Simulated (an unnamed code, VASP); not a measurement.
# GaN in two plane-wave programs

Wanted: the spread between two codes on one cell, functional and k mesh. The cell is taken from a series of runs on this material, whose earlier steps may have relaxed, scaled, displaced or heated it; both programs get it as it stands.

Main program and level: unnamed code; plane waves, with VASP 6.6.1 beside it; LDA.

## 1. Starting point

The structure is hexagonal, space group P6_3mc (No. 186). The conventional cell has a = 3.191 Å, b = 3.191 Å, c = 5.206 Å, α = 90.00°, β = 90.00°, γ = 120.00°. Ga has 4 N at 1.95 to 1.96 Å nearest. N has 4 Ga at 1.95 to 1.96 Å nearest. Farther neighbours and most contacts between anions are not listed.

## 2. VASP: zone-centre phonons, LDA

Second derivatives magnify differences that forces hide, and they need a tight electronic threshold.

Lines of VASP's logs that name or quote its potential files are left out.

Input file INCAR:

```
SYSTEM = GaN
PREC = Accurate
ENCUT = 600
EDIFF = 1E-08
NELM = 120
ISMEAR = 0
SIGMA = 0.01
LREAL = .FALSE.
ALGO = Normal
GGA = PW92
NBANDS = 24
LORBIT = 11
LWAVE = .FALSE.
LCHARG = .FALSE.
ISIF = 2
IBRION = 8
LEPSILON = .TRUE.
LASPH = .TRUE.
GGA_COMPAT = .FALSE.
EFERMI = MIDGAP
KPAR = 2
```

Input file POSCAR:

```
GaN
1.0
    3.1911292811      0.0000000000      0.0000000000
   -1.5955646406      2.7635990242      0.0000000000
    0.0000000000      0.0000000000      5.2063982028
Ga N
2 2
Direct
    0.3333333334      0.6666666668      0.9994448704
    0.6666666668      0.3333333334      0.4994448704
    0.3333333334      0.6666666668      0.3755551296
    0.6666666668      0.3333333334      0.8755551296
```

Input file KPOINTS:

```
Automatic mesh
0
Gamma
6 6 4
0 0 0
```

PAW data sets: Ga_d and N (LDA family, release 64).

On the command line:

```bash
mpirun -np 2 vasp_std
```

Numbers of over 12 decimals in the logs are rounded to 6 here.

Log:

```text
[banner, memory and clock lines left out]
running    2 mpi-ranks, on    1 nodes
 distrk:  each k-point on    1 cores,    2 groups
 distr:  one band on    1 cores,    1 groups

 POSCAR found type information on POSCAR GaN
 POSCAR found :  2 types and       4 ions
|                                                                             |
|               ----> ADVICE to this user running VASP <----                  |
|                                                                             |
|     You enforced a specific xc type in the INCAR file but a different       |
|     [... a line on the potential file left out ...]
|     I HOPE YOU KNOW WHAT YOU ARE DOING!                                     |
|                                                                             |

 LDA part: xc-table for (Slater(with rela. corr.)+PW92), standard interpolation
 POSCAR, INCAR and KPOINTS ok, starting setup
 FFT: planning ... GRIDC
 FFT: planning ... GRID_SOFT
 FFT: planning ... GRID
 WAVECAR not read
 entering main loop
       N       E                     dE             d eps       ncg     rms          rms(c)
DAV:   1     0.283889563282E+03    0.28389E+03   -0.19661E+04  1112   0.303E+03
DAV:   2     0.237508340470E+01   -0.28151E+03   -0.27044E+03  1128   0.546E+02
DAV:   3    -0.309079357190E+02   -0.33283E+02   -0.32956E+02  1168   0.148E+02
DAV:   4    -0.319207372909E+02   -0.10128E+01   -0.10102E+01  1280   0.283E+01
DAV:   5    -0.319388192639E+02   -0.18082E-01   -0.18079E-01  1192   0.336E+00    0.106E+01
DAV:   6    -0.279218260549E+02    0.40170E+01   -0.12894E+01  1744   0.538E+01    0.313E+00
DAV:   7    -0.279526249342E+02   -0.30799E-01   -0.13038E+00  1048   0.912E+00    0.254E+00
DAV:   8    -0.279154181357E+02    0.37207E-01   -0.29466E-01  1680   0.597E+00    0.116E+00
DAV:   9    -0.278920283205E+02    0.23390E-01   -0.82220E-02  1672   0.449E+00    0.363E-01
DAV:  10    -0.278927059275E+02   -0.67761E-03   -0.65835E-03  1104   0.585E-01    0.133E-01
DAV:  11    -0.278925433430E+02    0.16258E-03   -0.11924E-03  1504   0.630E-01    0.583E-02
DAV:  12    -0.278925565782E+02   -0.13235E-04   -0.11918E-04  1064   0.730E-02    0.714E-02
DAV:  13    -0.278925546841E+02    0.18940E-05   -0.21468E-06  1464   0.119E-02    0.765E-02
DAV:  14    -0.278925460351E+02    0.86491E-05   -0.37970E-06  1616   0.203E-02    0.599E-02
DAV:  15    -0.278925424642E+02    0.35709E-05   -0.17588E-06  1616   0.128E-02    0.514E-02
DAV:  16    -0.278925365778E+02    0.58864E-05   -0.46306E-06  1688   0.261E-02    0.344E-02
DAV:  17    -0.278925329936E+02    0.35842E-05   -0.75589E-06  1712   0.312E-02    0.116E-02
DAV:  18    -0.278925327366E+02    0.25699E-06   -0.18170E-06  1560   0.102E-02    0.332E-03
DAV:  19    -0.278925327016E+02    0.35095E-07   -0.12269E-07  1448   0.309E-03    0.143E-03
DAV:  20    -0.278925326952E+02    0.63355E-08   -0.45643E-08  1280   0.196E-03
   1 F= -.27892533E+02 E0= -.27892533E+02  d E =0.000000E+00
 Linear response reoptimize wavefunctions to high precision
DAV:   1    -0.278925326960E+02   -0.78489E-09   -0.71342E-09   912   0.564E-04
DAV:   2    -0.278925326960E+02   -0.12733E-10   -0.11130E-10   576   0.858E-05
 Linear response G [H, r] |phi>, progress :
  Direction:   1
       N       E                     dE             d eps       ncg     rms
RMM:   1    -0.887737859028E+02   -0.88774E+02    0.11971E+02  1212   0.340E+02
 LRF_COMMUTATOR internal error: the vector H(1)-e(1) S(1) |phi(0)> is not orthog
 onal to |phi(0)> (-1.000199440486446E-004,-7.424616477180734E-015)
 LRF_COMMUTATOR internal error: the vector H(1)-e(1) S(1) |phi(0)> is not orthog
 onal to |phi(0)> (1.000199445031318E-004,-5.571931804837504E-015)
 LRF_COMMUTATOR internal error: the vector H(1)-e(1) S(1) |phi(0)> is not orthog
 onal to |phi(0)> (-1.056354293315839E-004,7.371707411163442E-015)
 LRF_COMMUTATOR internal error: the vector H(1)-e(1) S(1) |phi(0)> is not orthog
 onal to |phi(0)> (1.056354291191219E-004,6.172146127525480E-015)
RMM:   2    -0.858369399232E+02    0.29368E+01   -0.25319E+02  1823   0.838E+01
 LRF_COMMUTATOR internal error: the vector H(1)-e(1) S(1) |phi(0)> is not orthog
 onal to |phi(0)> (-1.056354293337072E-004,1.022532752914529E-014)
 LRF_COMMUTATOR internal error: the vector H(1)-e(1) S(1) |phi(0)> is not orthog
 onal to |phi(0)> (1.056354291189554E-004,7.764622278472189E-015)
 LRF_COMMUTATOR internal error: the vector H(1)-e(1) S(1) |phi(0)> is not orthog
 onal to |phi(0)> (-1.000199440468891E-004,-6.914607775243553E-015)
 LRF_COMMUTATOR internal error: the vector H(1)-e(1) S(1) |phi(0)> is not orthog
 onal to |phi(0)> (1.000199445073784E-004,-5.207639874882375E-015)
RMM:   3    -0.887912548508E+02   -0.29543E+01   -0.19867E+01  2044   0.270E+01
RMM:   4    -0.889741113131E+02   -0.18286E+00   -0.18319E+00  2086   0.638E+00
[...]
RMM:   2    -0.683350357082E+00   -0.55585E+00   -0.20055E-01  4348   0.218E+00    0.128E+00
RMM:   3    -0.683927258897E+00   -0.57690E-03   -0.35520E-02  4323   0.881E-01    0.731E-01
RMM:   4    -0.702836389691E+00   -0.18909E-01   -0.12925E-02  4432   0.793E-01    0.517E-02
RMM:   5    -0.703279203301E+00   -0.44281E-03   -0.10384E-03  4546   0.201E-01    0.395E-02
RMM:   6    -0.703370622559E+00   -0.91419E-04   -0.91179E-05  4265   0.521E-02    0.119E-02
[...]
RMM:   8    -0.161623142973E+00    0.79464E-07    0.23956E-06  7802   0.296E-03    0.305E-05
RMM:   9    -0.161623549027E+00   -0.40605E-06   -0.16219E-06  7922   0.144E-03    0.230E-05
RMM:  10    -0.161623152592E+00    0.39644E-06    0.12642E-06  7866   0.752E-04    0.116E-05
RMM:  11    -0.161623364457E+00   -0.21187E-06   -0.18164E-06  7909   0.420E-04    0.354E-06
RMM:  12    -0.161623143280E+00    0.22118E-06    0.68409E-07  7814   0.247E-04    0.435E-06
RMM:  13    -0.161623272403E+00   -0.12912E-06   -0.73445E-07  7867   0.151E-04    0.419E-06
RMM:  14    -0.161623113774E+00    0.15863E-06    0.87738E-07  7404   0.960E-05    0.545E-06
RMM:  15    -0.161623169967E+00   -0.56193E-07   -0.14257E-07  7296   0.667E-05    0.121E-06
RMM:  16    -0.161623103863E+00    0.66103E-07    0.57018E-07  7021   0.441E-05    0.158E-06
RMM:  17    -0.161623152346E+00   -0.48483E-07    0.17536E-09  6795   0.314E-05    0.706E-07
RMM:  18    -0.161623120771E+00    0.31574E-07    0.28640E-07  6355   0.231E-05    0.369E-07
RMM:  19    -0.161623144493E+00   -0.23722E-07   -0.41821E-09  6792   0.180E-05    0.105E-06
RMM:  20    -0.161623137821E+00    0.66718E-08    0.94175E-08  5007   0.138E-05    0.439E-07
 first order change of Fermi-energy   0.35534E+00
 force on displaced ion       1 direction 1 : -12.620   0.003  -0.000
 Born effective charge ion    1 direction 1 :   2.586  -0.000   0.000
 Linear response progress:
  Degree of freedom:   2/  4
       N       E                     dE             d eps       ncg     rms          rms(c)
RMM:   1    -0.178862314199E+00   -0.17886E+00    0.26759E-01  1553   0.823E+00
RMM:   2    -0.173925094420E+00    0.49372E-02   -0.36795E-02  2096   0.152E+00    0.878E-02
RMM:   3    -0.173482862939E+00    0.44223E-03    0.53524E-03  2233   0.396E-01    0.427E-02
RMM:   4    -0.173799567230E+00   -0.31670E-03    0.11829E-03  2306   0.129E-01    0.212E-02
RMM:   5    -0.173643521233E+00    0.15605E-03    0.11387E-03  2302   0.563E-02    0.480E-03
RMM:   6    -0.173724105153E+00   -0.80584E-04    0.39672E-04  2260   0.195E-02    0.274E-03
RMM:   7    -0.173769485111E+00   -0.45380E-04    0.20145E-05  2374   0.702E-03    0.684E-04
RMM:   8    -0.173769357078E+00    0.12803E-06    0.39953E-05  2246   0.285E-03    0.134E-04
RMM:   9    -0.173771481814E+00   -0.21247E-05    0.21153E-05  2439   0.121E-03    0.604E-05
RMM:  10    -0.173770074833E+00    0.14070E-05    0.35145E-05  2284   0.511E-04    0.160E-05
RMM:  11    -0.173770540757E+00   -0.46592E-06    0.29968E-05  2429   0.250E-04    0.546E-06
RMM:  12    -0.173772155905E+00   -0.16151E-05    0.13607E-05  2302   0.132E-04    0.241E-06
RMM:  13    -0.173772366962E+00   -0.21106E-06    0.11563E-05  2460   0.769E-05    0.148E-06
RMM:  14    -0.173773153432E+00   -0.78647E-06    0.35751E-06  2265   0.470E-05    0.776E-07
RMM:  15    -0.173773296124E+00   -0.14269E-06    0.20273E-06  2110   0.311E-05    0.481E-07
RMM:  16    -0.173773419581E+00   -0.12346E-06    0.72827E-07  1979   0.227E-05    0.297E-07
RMM:  17    -0.173773327807E+00    0.91774E-07    0.16612E-06  1778   0.171E-05    0.187E-07
RMM:  18    -0.173773388842E+00   -0.61035E-07    0.10217E-06  1836   0.139E-05    0.735E-08
 first order change of Fermi-energy   0.21111E+00
 force on displaced ion       1 direction 3 :   0.000  -0.000 -19.317
 Born effective charge ion    1 direction 3 :   0.000   0.000   2.733
 Linear response progress:
  Degree of freedom:   3/  4
       N       E                     dE             d eps       ncg     rms          rms(c)
RMM:   1    -0.237565891466E+00   -0.23757E+00    0.79578E-02  8587   0.331E+00
RMM:   2    -0.227096100120E+00    0.10470E-01   -0.13046E-02  6118   0.101E+00    0.136E-01
RMM:   3    -0.228344894852E+00   -0.12488E-02   -0.19297E-03  7097   0.298E-01    0.681E-02
RMM:   4    -0.229570671217E+00   -0.12258E-02   -0.48013E-04  6990   0.131E-01    0.161E-02
RMM:   5    -0.229575527219E+00   -0.48560E-05   -0.20506E-05  7192   0.293E-02    0.812E-03
RMM:   6    -0.229539681239E+00    0.35846E-04   -0.22197E-06  7108   0.103E-02    0.110E-03
RMM:   7    -0.229545385048E+00   -0.57038E-05   -0.11328E-07  7322   0.259E-03    0.761E-04
RMM:   8    -0.229543494514E+00    0.18905E-05    0.65265E-08  7183   0.869E-04    0.701E-05
RMM:   9    -0.229543259801E+00    0.23471E-06    0.11749E-07  7526   0.258E-04    0.349E-05
RMM:  10    -0.229543069589E+00    0.19021E-06   -0.48826E-09  7499   0.788E-05    0.702E-06
RMM:  11    -0.229543038712E+00    0.30877E-07   -0.84086E-09  7600   0.302E-05    0.181E-06
RMM:  12    -0.229543043394E+00   -0.46822E-08   -0.15252E-08  7419   0.137E-05    0.518E-07
 first order change of Fermi-energy   0.21455E+00
 force on displaced ion       3 direction 1 : -12.818   0.001  -0.000
 Born effective charge ion    3 direction 1 :  -2.662  -0.000  -0.000
 Linear response progress:
  Degree of freedom:   4/  4
       N       E                     dE             d eps       ncg     rms          rms(c)
RMM:   1    -0.246502538539E+00   -0.24650E+00    0.16546E-01  2918   0.332E+00
RMM:   2    -0.242026938293E+00    0.44756E-02   -0.14184E-02  1912   0.105E+00    0.137E-01
RMM:   3    -0.242675719831E+00   -0.64878E-03   -0.29595E-03  2037   0.384E-01    0.643E-02
RMM:   4    -0.243494972905E+00   -0.81925E-03   -0.28886E-04  2206   0.158E-01    0.183E-02
RMM:   5    -0.243635597296E+00   -0.14062E-03    0.58091E-05  2230   0.411E-02    0.795E-03
RMM:   6    -0.243684592242E+00   -0.48995E-04    0.54165E-05  2220   0.144E-02    0.178E-03
RMM:   7    -0.243693412976E+00   -0.88207E-05    0.14844E-06  2083   0.555E-03    0.775E-04
RMM:   8    -0.243687901896E+00    0.55111E-05    0.58867E-06  2200   0.196E-03    0.229E-04
RMM:   9    -0.243688552222E+00   -0.65033E-06   -0.25820E-06  2143   0.757E-04    0.704E-05
RMM:  10    -0.243688361808E+00    0.19041E-06    0.57571E-07  2309   0.247E-04    0.152E-05
RMM:  11    -0.243688456149E+00   -0.94341E-07   -0.23160E-07  2278   0.718E-05    0.503E-06
RMM:  12    -0.243688417232E+00    0.38917E-07    0.14427E-07  2350   0.257E-05    0.261E-06
RMM:  13    -0.243688434493E+00   -0.17260E-07   -0.15421E-08  2186   0.132E-05    0.652E-07
RMM:  14    -0.243688432758E+00    0.17347E-08    0.25440E-08  2161   0.723E-06    0.214E-07
 first order change of Fermi-energy  -0.21128E+00
 force on displaced ion       3 direction 3 :   0.000   0.000 -17.162
 Born effective charge ion    3 direction 3 :   0.000   0.000  -2.749
 Born effective charges drift removed
 Linear response finished
```

[end of part 1 of 3]

[Lines on the potential files, build, host, timing and source positions are cut from VASP's logs without a mark.]

[Logs are printed without paths, hosts, clocks, repeated set-up lines and the standing remarks that a program may print on its own settings, such as how far it seeks lower states.]

[Hosts, paths, dates, database ids (printed as entryN), source tags and the programs' standing remarks are cut or masked in the printed files.]

[VASP runs that did not converge can be left out without a line of their own.]
